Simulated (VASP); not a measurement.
# Li (Fm-3m) in VASP: a series of runs, part 2 of 2

VASP 6.6.1.

## 4. Single point, PBEsol (cell relaxed at 7 GPa)

The input, INCAR:

```
PREC = Accurate
ENCUT = 520
EDIFF = 1E-7
ISMEAR = -1
SIGMA = 0.05
LREAL = False
LASPH = True
NELM = 100
ALGO = Normal
ISIF = 2
LWAVE = False
LCHARG = False
GGA = PS
NBANDS = 8
```

The input, KPOINTS:

```
Automatic mesh
0
Gamma
  22 22 22
```

The input, POSCAR:

```
Li
1.0
    0.0000000000      1.9504029614      1.9504029614
    1.9504029614      0.0000000000      1.9504029614
    1.9504029614      1.9504029614      0.0000000000
Li
1
Direct
    0.0000000000      0.0000000000      0.0000000000
```

Potentials or basis: VASP PAW PBE potentials, release 64 (Li_sv).

Command:

```console
cat potpaw_PBE.64/Li_sv/POTCAR > POTCAR
mpirun -np 1 vasp_std > vasp.out
```

OUTCAR:

```text
PREC = Accurate
   ENCUT = 520
   EDIFF = 1E-7
   ISMEAR = -1
   LREAL = False
   LASPH = True
   NELM = 100
   ISIF = 2
   GGA = PS

 ion  position               nearest neighbor table
   1  0.000  0.000  0.000-

  LATTYP: Found a face centered cubic cell.
 ALAT       =     3.9008059228

  Lattice vectors:

 A1 = (   0.0000000000,   1.9504029614,   1.9504029614)
 A2 = (   1.9504029614,   0.0000000000,   1.9504029614)
 A3 = (   1.9504029614,   1.9504029614,   0.0000000000)

Analysis of symmetry for initial positions (statically):
=====================================================================
 Subroutine PRICEL returns:
 Original cell was already a primitive cell.

 Routine SETGRP: Setting up the symmetry group for a
 face centered cubic supercell.

 Subroutine GETGRP returns: Found 48 space group operations
 (whereof 48 operations were pure point group operations)
 out of a pool of 48 trial point group operations.

The static configuration has the point symmetry O_h .

Analysis of symmetry for dynamics (positions and initial velocities):
=====================================================================
 Subroutine PRICEL returns:
 Original cell was already a primitive cell.

 Routine SETGRP: Setting up the symmetry group for a
 face centered cubic supercell.

 Subroutine GETGRP returns: Found 48 space group operations
 (whereof 48 operations were pure point group operations)
 out of a pool of 48 trial point group operations.

The dynamic configuration has the point symmetry O_h .

 Subroutine INISYM returns: Found 48 space group operations
 (whereof 48 operations are pure point group operations),
 and found     1 'primitive' translations

----------------------------------------------------------------------------------------

                                     Primitive cell

  volume of cell :      14.8389

  direct lattice vectors                    reciprocal lattice vectors
     0.000000000  1.950402961  1.950402961    -0.256357281  0.256357281  0.256357281
     1.950402961  0.000000000  1.950402961     0.256357281 -0.256357281  0.256357281
     1.950402961  1.950402961  0.000000000     0.256357281  0.256357281 -0.256357281

  length of vectors
     2.758286320  2.758286320  2.758286320     0.444023836  0.444023836  0.444023836

  position of ions in fractional coordinates (direct lattice)
     0.000000000  0.000000000  0.000000000

  ion indices of the primitive-cell ions
   primitive index   ion index
                 1           1

----------------------------------------------------------------------------------------

 KPOINTS: Automatic mesh

Automatic generation of k-mesh.
 Grid dimensions read from file:
 generate k-points for:   22   22   22

 Generating k-lattice:

  Cartesian coordinates                     Fractional coordinates (reciprocal lattice)
    -0.011652604  0.011652604  0.011652604     0.045454545  0.000000000  0.000000000
     0.011652604 -0.011652604  0.011652604     0.000000000  0.045454545  0.000000000
     0.011652604  0.011652604 -0.011652604     0.000000000  0.000000000  0.045454545

  Length of vectors
     0.020182902  0.020182902  0.020182902

  Shift w.r.t. Gamma in fractional coordinates (k-lattice)
     0.000000000  0.000000000  0.000000000

 Subroutine IBZKPT returns following result:
 ===========================================

 Found    328 irreducible k-points:

 Following reciprocal coordinates:
            Coordinates               Weight
  0.000000  0.000000  0.000000      1.000000
  0.045455  0.000000  0.000000      8.000000
  0.090909  0.000000  0.000000      8.000000
  0.136364  0.000000  0.000000      8.000000
  0.181818  0.000000  0.000000      8.000000
  0.227273  0.000000  0.000000      8.000000
[... 16 lines left out ...]
  0.500000  0.045455  0.000000     24.000000
 -0.454545  0.045455  0.000000     24.000000
 [... further k-points ...]
   k-points           NKPTS =    328   k-points in BZ     NKDIM =    328   number of bands    NBANDS=      8
   number of dos      NEDOS =    301   number of ions     NIONS =      1
   total plane-waves  NPLWV =  13824
   dimension x,y,z NGX =    24 NGY =   24 NGZ =   24
   dimension x,y,z NGXF=    48 NGYF=   48 NGZF=   48
   ions per type =               1
   NGX,Y,Z   is equivalent  to a cutoff of  14.47, 14.47, 14.47 a.u.
   NGXF,Y,Z  is equivalent  to a cutoff of  28.93, 28.93, 28.93 a.u.
 SYSTEM =  unknown system
   PREC   = accura    normal or accurate (medium, high low for compatibility)
   ISTART =      0    job   : 0-new  1-cont  2-samecut
   ICHARG =      2    charge: 1-file 2-atom 10-const
   ISPIN  =      1    spin polarized calculation?
   LNONCOLLINEAR =      F non collinear calculations
   LSORBIT =      F    spin-orbit coupling
   LASPH  =      T    aspherical Exc in radial PAW
   ENCUT  =  520.0 eV  38.22 Ry    6.18 a.u.   5.13  5.13  5.13*2*pi/ulx,y,z
   NELM   =    100;   NELMIN=  2; NELMDL= -5     # of ELM steps
   EDIFF  = 0.1E-06   stopping-criterion for ELM
   LREAL  =      F    real-space projection
   EDIFFG = 0.1E-05   stopping-criterion for IOM
   NSW    =      0    number of steps for IOM
   IBRION =     -1    ionic relax: 0-MD 1-quasi-New 2-CG
   NFREE  =      0    steps in history (QN), initial steepest desc. (CG)
   ISIF   =      2    stress and relaxation
   ISYM   =      2    0-nonsym 1-usesym 2-fastsym
   POTIM  = 0.5000    time-step for ionic-motion
   TEBEG  =    0.0;   TEEND  =   0.0 temperature during run
   PSTRESS=    0.0 pullay stress
   NELECT =       3.0000    total number of electrons
   NUPDOWN=      -1.0000    fix difference up-down
   EMIN   =  10.00;   EMAX   =-10.00  energy-range for DOS
   EFERMI =   0.00;   METHOD = LEGACY
   ISMEAR =    -1;   SIGMA  =   0.05  broadening in eV -4-tet -1-fermi 0-gaus
   EFERMI_NEDOS =   21; number of points for ismear=-14 and -15
   IALGO  =     38    algorithm
   IMIX   =      4    mixing-type and parameters
     AMIX     =   0.40;   BMIX     =  1.00
     AMIX_MAG =   1.60;   BMIX_MAG =  1.00
  volume/ion in A,a.u.               =      14.84       100.14
  Fermi-wavevector in a.u.,A,eV,Ry     =   0.960832  1.815710 12.560880  0.923199
  Thomas-Fermi vector in A             =   2.090151
   LORBIT       =      0    0 simple, 1 ext, 2 COOP (PROOUT), +10 PAW based schemes
   GGA     = PS    functional components
   LHFCALC =     F    Hartree Fock is set to
   AEXX    =    0.0000 exact exchange contribution
   IVDW    =     0    specifies the selected vdW correction
   LEPSILON=     F    determine dielectric tensor
   LRPA    =     F    only Hartree local field effects (RPA)
 non-spin polarized calculation
  energy-cutoff  :      520.00
  volume of cell :       14.84
 maximum number of plane-waves:       411
 NGX is ok and might be reduce to    24
   NGX = 11   NGY = 11   NGZ = 11

 number of electron       3.0000002 magnetization

 Free energy of the ion-electron system (eV)
  ---------------------------------------------------
  ext. energy  EPLUGINS =         0.00000000
  ---------------------------------------------------
  free energy    TOTEN  =        -1.87410157 eV

  energy without entropy =       -1.87061650  energy(sigma->0) =       -1.87235903

 E-fermi :   1.6257     XC(G=0):  -7.8262

 val. band max:        1.6003253238   @ k =  -0.4545   0.0909   0.0455
 cond. band min:       1.6292698270   @ k =  -0.4545   0.0909   0.0000
 fundamental gap:      0.0289445032
 Fermi energy:         1.6257459873

 k-point     1 :       0.0000    0.0000    0.0000
  band No.  band energies     occupation
      1     -43.8213      2.00000
      2      -2.2923      2.00000
      3      19.4412      0.00000
      4      19.4412      0.00000
      5      19.4412      0.00000
      6      23.8744      0.00000
      7      23.8744      0.00000
      8      23.8744      0.00000
[... 243 lines left out ...]
 k-point    24 :      -0.4545    0.0455    0.0000
  band No.  band energies     occupation
      1     -43.7587      2.00000
      2       1.4008      1.97802
      3       5.8879      0.00000
      4      16.8660      0.00000
      5      17.1883      0.00000
      6      20.8502      0.00000
      7      22.0536      0.00000
      8      24.0778      0.00000

 [... further k-points ...]

------------------------ aborting loop because EDIFF is reached ----------------------------------------

  FORCE on cell =-STRESS in cart. coord.  units (eV):
  Direction    XX          YY          ZZ          XY          YZ          ZX
  --------------------------------------------------------------------------------------
  -------------------------------------------------------------------------------------
  Total        0.6318235      0.6318235      0.6318235      0.0000000     -0.0000000     -0.0000000
  in kB       68.2186812     68.2186812     68.2186812      0.0000000     -0.0000000     -0.0000000
  external PRESSURE =      68.2186812 kB  Pullay stress =       0.0000000 kB

 VOLUME and BASIS-vectors are now :
 -----------------------------------------------------------------------------
  energy-cutoff  :      520.00
  volume of cell :       14.84
      direct lattice vectors                 reciprocal lattice vectors
     0.000000000  1.950402961  1.950402961    -0.256357281  0.256357281  0.256357281
     1.950402961  0.000000000  1.950402961     0.256357281 -0.256357281  0.256357281
     1.950402961  1.950402961  0.000000000     0.256357281  0.256357281 -0.256357281

 POSITION                                       TOTAL-FORCE (eV/Angst)
 -----------------------------------------------------------------------------------
      0.00000      0.00000      0.00000        -0.000000     -0.000000     -0.000000
 -----------------------------------------------------------------------------------
    total drift:                                0.000000      0.000000     -0.000000

  FREE ENERGIE OF THE ION-ELECTRON SYSTEM (eV)
  ---------------------------------------------------
  free  energy   TOTEN  =        -1.8741015685 eV

  energy  without entropy=       -1.8706164960  energy(sigma->0) =       -1.87235903
```

Wall time 17 s (1 thread of Intel Xeon 6975P-C (Granite Rapids), shared host); peak memory 0.14 GiB.

What came out:

* Free energy: -1.8741 eV
* Band gap on the k mesh: none (metal or under the smearing width)

Caveat: the cutoff is under 1.25 times the usual one of these potentials, so pressure, stress and relaxed cells hold a basis-set (Pulay) error; the PAW data sets were made with another functional, which shifts forces and pressure a little.

## 5. Overview

```tsv
cell	gap on the mesh (eV)
cell relaxed at 15 GPa	none
cell relaxed at 10 GPa	none
cell relaxed at 7 GPa	none
```

Alike in all rows: task single point; level PBEsol; potentials or basis VASP PAW PBE potentials, release 64 (Li_sv); no spin polarisation; k mesh 22 × 22 × 22; cutoff (eV) 520; smearing fermi-dirac 0.05 eV.

Caveats: the cutoff is under 1.25 times the usual one of these potentials, so pressure, stress and relaxed cells hold a basis-set (Pulay) error; the PAW data sets were made with another functional, which shifts forces and pressure a little.

Total energies depend on the potentials used, so only differences within one code and one set of settings carry meaning.
